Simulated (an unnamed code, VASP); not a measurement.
# MnAs in two plane-wave programs, part 2 of 2

One calculation is typed for both programs; each brings its own data sets. How far apart do they land? The structure shown comes from an earlier run, which isn't shown and may have moved the atoms alone.

VASP 6.6.1 and the unnamed code.

So far: The starting structure; the unnamed code: elastic constants, LDA.

## (3) VASP: elastic constants, LDA

Level of this step: LDA, no spin polarisation; plane waves and PAW (Mn_pv, As) (VASP).

The same cell, functional (in two slightly different forms), mesh and smearing now go to VASP, with its own data sets.

Lines of VASP's logs that name or quote its potential files are left out.

INCAR reads:

```
SYSTEM = MnAs
PREC = Accurate
ENCUT = 500
EDIFF = 1E-08
NELM = 120
ISMEAR = 1
SIGMA = 0.25
LREAL = .FALSE.
ALGO = Normal
GGA = CA
NBANDS = 24
LASPH = .TRUE.
LORBIT = 11
LWAVE = .FALSE.
LCHARG = .FALSE.
ISIF = 3
IBRION = 6
NFREE = 2
POTIM = 0.015
NSW = 1
GGA_COMPAT = .FALSE.
KPAR = 2
```

POSCAR reads:

```
MnAs
1.0
    3.3003413351      0.0000000000      0.0000000000
   -1.6501706675      2.8581794373      0.0000000000
    0.0000000000      0.0000000000      5.5570122622
Mn As
2 2
Direct
    0.0000000000      0.0000000000      0.0000000000
    0.0000000000      0.0000000000      0.5000000000
    0.6666666667      0.3333333333      0.7500000000
    0.3333333333      0.6666666667      0.2500000000
```

KPOINTS reads:

```
Automatic mesh
0
Gamma
12 12 8
0 0 0
```

PAW data sets: Mn_pv and As (LDA family, release 64).

On the command line:

```bash
mpirun -np 2 vasp_std
```

Numbers of over 12 decimals in the logs are rounded to 6 here.

What it wrote:

```text
[banner, memory and clock lines left out]
running    2 mpi-ranks, on    1 nodes
 distrk:  each k-point on    1 cores,    2 groups
 distr:  one band on    1 cores,    1 groups

 POSCAR found type information on POSCAR MnAs
 POSCAR found :  2 types and       4 ions
 LDA part: xc-table for (Slater(with rela. corr.)+CA(PZ))
 , standard interpolation
 POSCAR, INCAR and KPOINTS ok, starting setup
 FFT: planning ... GRIDC
 FFT: planning ... GRID_SOFT
 FFT: planning ... GRID
 WAVECAR not read
 entering main loop
       N       E                     dE             d eps       ncg     rms          rms(c)
DAV:   1     0.350876612222E+03    0.35088E+03   -0.19568E+04  4672   0.167E+03
DAV:   2    -0.135860075142E+02   -0.36446E+03   -0.35488E+03  4624   0.465E+02
DAV:   3    -0.338894941743E+02   -0.20303E+02   -0.19858E+02  5616   0.117E+02
DAV:   4    -0.342743662209E+02   -0.38487E+00   -0.38425E+00  4776   0.158E+01
DAV:   5    -0.342798193672E+02   -0.54531E-02   -0.54515E-02  5504   0.209E+00    0.207E+01
DAV:   6    -0.354389069715E+02   -0.11591E+01   -0.44500E+01  4928   0.703E+01    0.178E+01
DAV:   8    -0.315355472089E+02    0.84453E-01   -0.11121E+00  4648   0.740E+00    0.114E+00
DAV:   9    -0.315271670053E+02    0.83802E-02   -0.27730E-02  5296   0.139E+00    0.374E-01
DAV:  10    -0.315260476203E+02    0.11194E-02   -0.46459E-03  4696   0.614E-01    0.756E-02
DAV:  11    -0.315260392648E+02    0.83555E-05   -0.14621E-04  5240   0.132E-01    0.283E-02
DAV:  12    -0.315260366345E+02    0.26303E-05   -0.77048E-06  4864   0.268E-02    0.105E-02
DAV:  13    -0.315260353584E+02    0.12761E-05   -0.39247E-06  4832   0.124E-02    0.255E-03
DAV:  14    -0.315260353012E+02    0.57183E-07   -0.43924E-07  4880   0.634E-03    0.944E-04
DAV:  15    -0.315260352912E+02    0.10002E-07   -0.33208E-08  4672   0.182E-03    0.270E-04
DAV:  16    -0.315260352906E+02    0.60118E-09   -0.25933E-09  2328   0.364E-04
   1 F= -.31526035E+02 E0= -.31522244E+02  d E =-.113752E-01
[... from here on, the cycles between the ionic steps are left out ...]
   2 F= -.31519865E+02 E0= -.31515572E+02  d E =-.128793E-01
   3 F= -.31513338E+02 E0= -.31510351E+02  d E =-.896231E-02
  14 F= -.31525125E+02 E0= -.31521348E+02  d E =-.113331E-01
  15 F= -.31525125E+02 E0= -.31521348E+02  d E =-.113330E-01
  16 F= -.31524404E+02 E0= -.31520614E+02  d E =-.113691E-01
  17 F= -.31524404E+02 E0= -.31520614E+02  d E =-.113691E-01
  18 F= -.31524828E+02 E0= -.31521043E+02  d E =-.113532E-01
  19 F= -.31524828E+02 E0= -.31521043E+02  d E =-.113531E-01
  20 F= -.31524760E+02 E0= -.31520972E+02  d E =-.113633E-01
 Finite differences progress:
  Degree of freedom:  10/ 10
  Displacement:        1/  2
  Total:              19/ 20
 bond charge predicted
       N       E                     dE             d eps       ncg     rms          rms(c)
DAV:   1    -0.315302839542E+02   -0.55239E-02   -0.42904E-01  6992   0.305E+00    0.163E+00
DAV:   2    -0.329007271343E+02   -0.13704E+01   -0.98262E+00  8088   0.201E+01    0.173E+01
DAV:   3    -0.315369846002E+02    0.13637E+01   -0.47407E+00  8032   0.148E+01    0.626E-01
DAV:   4    -0.315250795173E+02    0.11905E-01   -0.35682E-02  6512   0.139E+00    0.207E-01
DAV:   5    -0.315247891407E+02    0.29038E-03   -0.18368E-03  7112   0.456E-01    0.105E-01
DAV:   6    -0.315247647610E+02    0.24380E-04   -0.14293E-04  6424   0.115E-01    0.565E-02
DAV:   7    -0.315247612725E+02    0.34885E-05   -0.29060E-05  7280   0.446E-02    0.173E-02
DAV:   8    -0.315247605472E+02    0.72529E-06   -0.16459E-05  7328   0.325E-02    0.128E-02
DAV:   9    -0.315247600514E+02    0.49585E-06   -0.30711E-06  7392   0.120E-02    0.157E-03
DAV:  10    -0.315247600368E+02    0.14543E-07   -0.12013E-07  6472   0.316E-03    0.133E-03
DAV:  11    -0.315247600322E+02    0.46557E-08   -0.17243E-08  3144   0.130E-03
  21 F= -.31524760E+02 E0= -.31520972E+02  d E =-.113635E-01
 Finite differences progress:
  Degree of freedom:  10/ 10
  Displacement:        2/  2
  Total:              20/ 20
```

Parts of OUTCAR (step 3):

```text
ion  position               nearest neighbor table
   1  0.000  0.000  0.000-   3 2.36   4 2.36   4 2.36   3 2.36   3 2.36   4 2.36   2 2.78   2 2.78

  LATTYP: Found a hexagonal cell.
 ALAT       =     3.3003413351
 C/A-ratio  =     1.6837689493

 Subroutine GETGRP returns: Found 24 space group operations
 (whereof 12 operations were pure point group operations)

The static configuration has the point symmetry D_3d.
 The point group associated with its full space group is D_6h.

 Found     95 irreducible k-points:

   k-points           NKPTS =     95   k-points in BZ     NKDIM =     95   number of bands    NBANDS=     24

   dimension x,y,z NGX =    24 NGY =   24 NGZ =   42
   dimension x,y,z NGXF=    48 NGYF=   48 NGZF=   84

   ENCUT  =  500.0 eV  36.75 Ry    6.06 a.u.   6.02  6.02 10.13*2*pi/ulx,y,z

   NELECT =      36.0000    total number of electrons

 k-points in reciprocal lattice and weights: Automatic mesh
   0.00000000  0.00000000  0.00000000       0.001
   0.08333333  0.00000000  0.00000000       0.005
   0.16666667  0.00000000  0.00000000       0.005
   0.25000000  0.00000000  0.00000000       0.005
   0.33333333  0.00000000  0.00000000       0.005
   0.41666667  0.00000000  0.00000000       0.005
   0.50000000  0.00000000  0.00000000       0.003
   0.08333333  0.08333333  0.00000000       0.005
   0.16666667  0.08333333  0.00000000       0.010
[...]
23      12.7664     -0.00000
     24      14.9047      0.00000

  Total        0.2088848      0.2088848      0.2301909      0.0000000      0.0000000      0.0000000
  in kB        6.3845110      6.3845110      7.0357271      0.0000000      0.0000000      0.0000000
  external PRESSURE =       6.6015830 kB  Pullay stress =       0.0000000 kB

  energy-cutoff  :      500.00
  volume of cell :       52.42
      direct lattice vectors                 reciprocal lattice vectors
     3.300341335  0.000000000  0.000000000     0.302998962  0.174936532  0.000000000
    -1.650170668  2.858179437  0.000000000     0.000000000  0.349873065  0.000000000
     0.000000000  0.000000000  5.557012262     0.000000000  0.000000000  0.179952815

 POSITION                                       TOTAL-FORCE (eV/Angst)
 -----------------------------------------------------------------------------------
      0.00000      0.00000      0.00000        -0.000000     -0.000000     -0.052193
      0.00000      0.00000      2.77851        -0.000000     -0.000000     -0.054186
      1.65017      0.95273      4.15276         0.000000     -0.000000      0.170094
     -0.00000      1.90545      1.38925         0.000000      0.000000     -0.063715
 -----------------------------------------------------------------------------------
    total drift:                               -0.000000     -0.000000     -0.000052

  FREE ENERGIE OF THE ION-ELECTRON SYSTEM (eV)
  ---------------------------------------------------
  free  energy   TOTEN  =       -31.5247600322 eV

  energy  without entropy=      -31.5133965187  energy(sigma->0) =      -31.52097219

  SYMMETRIZED ELASTIC MODULI (kBar)
 Direction    XX          YY          ZZ          XY          YZ          ZX
 --------------------------------------------------------------------------------
 XX        2554.2994   1350.6882   1757.7337      0.0000     -0.0000     -0.0000
 YY        1350.6882   2554.2994   1757.7337      0.0000      0.0000      0.0000
 ZZ        1757.7337   1757.7337   3330.9261      0.0000      0.0000      0.0000
 XY           0.0000      0.0000      0.0000    601.8056     -0.0000      0.0000
 YZ           0.0000      0.0000      0.0000     -0.0000   1831.9248      0.0000
 ZX           0.0000      0.0000      0.0000      0.0000      0.0000   1831.9248
 --------------------------------------------------------------------------------

 Eigenvectors and eigenvalues of the dynamical matrix
 ----------------------------------------------------

   1 f  =    9.865552 THz    61.987094 2PiTHz  329.079405 cm-1    40.800628 meV
             X         Y         Z           dx          dy          dz
      0.000000  0.000000  0.000000     0.000000    0.000000   -0.707107
      0.000000  0.000000  2.778506    -0.000000   -0.000000    0.707107
      1.650171  0.952726  4.167759    -0.000000   -0.000000   -0.000000
     -0.000000  1.905453  1.389253     0.000000   -0.000000    0.000000

   2 f  =    8.103617 THz    50.916529 2PiTHz  270.307576 cm-1    33.513853 meV
             X         Y         Z           dx          dy          dz
      0.000000  0.000000  0.000000    -0.502206   -0.190429   -0.000000
      0.000000  0.000000  2.778506    -0.502206   -0.190429   -0.000000
      1.650171  0.952726  4.167759     0.430042    0.163065    0.000000
     -0.000000  1.905453  1.389253     0.430042    0.163065    0.000000

   3 f  =    8.103617 THz    50.916529 2PiTHz  270.307576 cm-1    33.513853 meV
             X         Y         Z           dx          dy          dz
      0.000000  0.000000  0.000000     0.190429   -0.502206    0.000000
      0.000000  0.000000  2.778506     0.190429   -0.502206    0.000000
      1.650171  0.952726  4.167759    -0.163065    0.430042   -0.000000
     -0.000000  1.905453  1.389253    -0.163065    0.430042    0.000000

   4 f  =    7.394190 THz    46.459068 2PiTHz  246.643640 cm-1    30.579900 meV
             X         Y         Z           dx          dy          dz
      0.000000  0.000000  0.000000    -0.000000    0.000000    0.537065
      0.000000  0.000000  2.778506    -0.000000    0.000000    0.537065
      1.650171  0.952726  4.167759     0.000000   -0.000000   -0.459958
     -0.000000  1.905453  1.389253    -0.000000    0.000000   -0.459958

   5 f  =    7.129773 THz    44.797686 2PiTHz  237.823632 cm-1    29.486359 meV
             X         Y         Z           dx          dy          dz
      0.000000  0.000000  0.000000    -0.000000    0.000000    0.000000
      0.000000  0.000000  2.778506    -0.000000    0.000000    0.000000
      1.650171  0.952726  4.167759     0.000000   -0.000000   -0.707107
     -0.000000  1.905453  1.389253    -0.000000    0.000000    0.707107

   6 f  =    6.499564 THz    40.837963 2PiTHz  216.802109 cm-1    26.880024 meV
             X         Y         Z           dx          dy          dz
      0.000000  0.000000  0.000000    -0.000000    0.000000    0.000000
      0.000000  0.000000  2.778506    -0.000000    0.000000    0.000000
      1.650171  0.952726  4.167759    -0.661168   -0.250712   -0.000000
     -0.000000  1.905453  1.389253     0.661168    0.250712    0.000000

   7 f  =    6.499564 THz    40.837963 2PiTHz  216.802109 cm-1    26.880024 meV
             X         Y         Z           dx          dy          dz
      0.000000  0.000000  0.000000     0.000000    0.000000   -0.000000
      0.000000  0.000000  2.778506    -0.000000    0.000000    0.000000
      1.650171  0.952726  4.167759     0.250712   -0.661168    0.000000
     -0.000000  1.905453  1.389253    -0.250712    0.661168   -0.000000

   8 f  =    5.833209 THz    36.651136 2PiTHz  194.574923 cm-1    24.124205 meV
             X         Y         Z           dx          dy          dz
      0.000000  0.000000  0.000000    -0.661171   -0.250706    0.000000
      0.000000  0.000000  2.778506     0.661171    0.250706   -0.000000
      1.650171  0.952726  4.167759     0.000000   -0.000000   -0.000000
     -0.000000  1.905453  1.389253    -0.000000    0.000000   -0.000000

   9 f  =    5.833209 THz    36.651136 2PiTHz  194.574923 cm-1    24.124205 meV
             X         Y         Z           dx          dy          dz
      0.000000  0.000000  0.000000    -0.250706    0.661171    0.000000
      0.000000  0.000000  2.778506     0.250706   -0.661171   -0.000000
      1.650171  0.952726  4.167759     0.000000   -0.000000   -0.000000
     -0.000000  1.905453  1.389253    -0.000000    0.000000   -0.000000

  10 f/i=    0.000028 THz     0.000177 2PiTHz    0.000939 cm-1     0.000116 meV
             X         Y         Z           dx          dy          dz
      0.000000  0.000000  0.000000     0.450920    0.090541    0.000000
      0.000000  0.000000  2.778506     0.450920    0.090541    0.000000
      1.650171  0.952726  4.167759     0.526587    0.105735    0.000000
     -0.000000  1.905453  1.389253     0.526587    0.105735    0.000000

  11 f/i=    0.000028 THz     0.000177 2PiTHz    0.000939 cm-1     0.000116 meV
             X         Y         Z           dx          dy          dz
      0.000000  0.000000  0.000000    -0.090541    0.450920   -0.000000
      0.000000  0.000000  2.778506    -0.090541    0.450920   -0.000000
      1.650171  0.952726  4.167759    -0.105735    0.526587   -0.000000
     -0.000000  1.905453  1.389253    -0.105735    0.526587   -0.000000

  12 f/i=    0.000502 THz     0.003154 2PiTHz    0.016746 cm-1     0.002076 meV
             X         Y         Z           dx          dy          dz
      0.000000  0.000000  0.000000     0.000000   -0.000000   -0.459958
      0.000000  0.000000  2.778506     0.000000   -0.000000   -0.459958
      1.650171  0.952726  4.167759     0.000000   -0.000000   -0.537065
     -0.000000  1.905453  1.389253     0.000000   -0.000000   -0.537065

 ELASTIC MODULI CONTR FROM IONIC RELAXATION (kBar)
 Direction    XX          YY          ZZ          XY          YZ          ZX
 --------------------------------------------------------------------------------
 XX        -658.9730    658.9730      0.0000     -0.0000      0.0000     -0.0000
 YY         658.9730   -658.9730     -0.0000     -0.0000     -0.0000      0.0000
 ZZ           0.0000     -0.0000     -0.0000     -0.0000     -0.0000      0.0000
 XY          -0.0000     -0.0000     -0.0000   -658.9730     -0.0000      0.0000
 YZ           0.0000     -0.0000     -0.0000     -0.0000     -0.0000      0.0000
 ZX          -0.0000      0.0000      0.0000      0.0000      0.0000     -0.0000
 --------------------------------------------------------------------------------

 TOTAL ELASTIC MODULI (kBar)
 Direction    XX          YY          ZZ          XY          YZ          ZX
 --------------------------------------------------------------------------------
 XX        1895.3264   2009.6612   1757.7337      0.0000     -0.0000     -0.0000
 YY        2009.6612   1895.3264   1757.7337      0.0000     -0.0000      0.0000
 ZZ        1757.7337   1757.7337   3330.9261      0.0000     -0.0000      0.0000
 XY           0.0000      0.0000      0.0000    -57.1674     -0.0000      0.0000
 YZ           0.0000     -0.0000     -0.0000     -0.0000   1831.9248      0.0000
 ZX           0.0000      0.0000      0.0000      0.0000      0.0000   1831.9248
 --------------------------------------------------------------------------------

 total charge
# of ion       s       p       d       tot
------------------------------------------
    1        0.313   6.329   5.423  12.065
    2        0.313   6.329   5.423  12.065
    3        1.212   1.606   0.116   2.934
    4        1.212   1.606   0.116   2.934
--------------------------------------------------
tot          3.050  15.871  11.077  29.998
```

This run has no spin polarisation, so a moment on Mn, if there is one, isn't seen.

Levels, forces or a CONTCAR printed for this step are those of its last displaced cell, not of the structure at rest.

## (4) Comparison

Known differences besides the potentials themselves: the two LDA forms differ slightly; the data sets hold 60 valence electrons in the unnamed code (on its default PAW (the set named soft_2) files) and 36 in VASP; the cutoff is 420 eV in the unnamed code and 500 eV in VASP; VASP's log shows a relativistic correction to its local exchange, the unnamed code's none; VASP takes each elastic constant from one size of strain, the unnamed code from those that its log lists. Total energies have different zeros and are not compared.

Compared:

| quantity | unnamed code | VASP | difference |
| --- | --- | --- | --- |
| C11 (GPa) | 184.6 | 189.5 | -2.60 % |
| C22 (GPa) | 184.6 | 189.5 | -2.60 % |
| C33 (GPa) | 327.6 | 333.1 | -1.64 % |
| C12 (GPa) | 197.2 | 201.0 | -1.86 % |
| C13 (GPa) | 173.3 | 175.8 | -1.39 % |
| C23 (GPa) | 173.3 | 175.8 | -1.39 % |
| C44 (GPa) | 182.0 | 183.2 | -0.64 % |
| C55 (GPa) | 182.0 | 183.2 | -0.64 % |
| C66 (GPa) | -6.3 | -5.7 | +10.49 % |

## (5) Results

| Quantity | Value |
| --- | --- |
| difference in C66 (elastic constants, LDA) | 10 % |

**Reading.** The difference in C66 is 10 % (elastic constants, LDA), beyond the 5 % picked in this series as the mark of a large difference. The data sets hold unlike numbers of valence electrons (60 in the unnamed code and 36 in VASP), so part of the differences may come from the potentials. How closely two codes agree says nothing of how well the functional describes the real material.

[Lines on the potential files, build, host, timing and source positions are cut from VASP's logs without a mark.]

[Logs are printed without paths, hosts, clocks, repeated set-up lines and the standing remarks that a program may print on its own settings, such as how far it seeks lower states.]

[Hosts, paths, dates, database ids (printed as entryN), source tags and the programs' standing remarks are cut or masked in the printed files.]

[VASP runs that did not converge can be left out without a line of their own.]
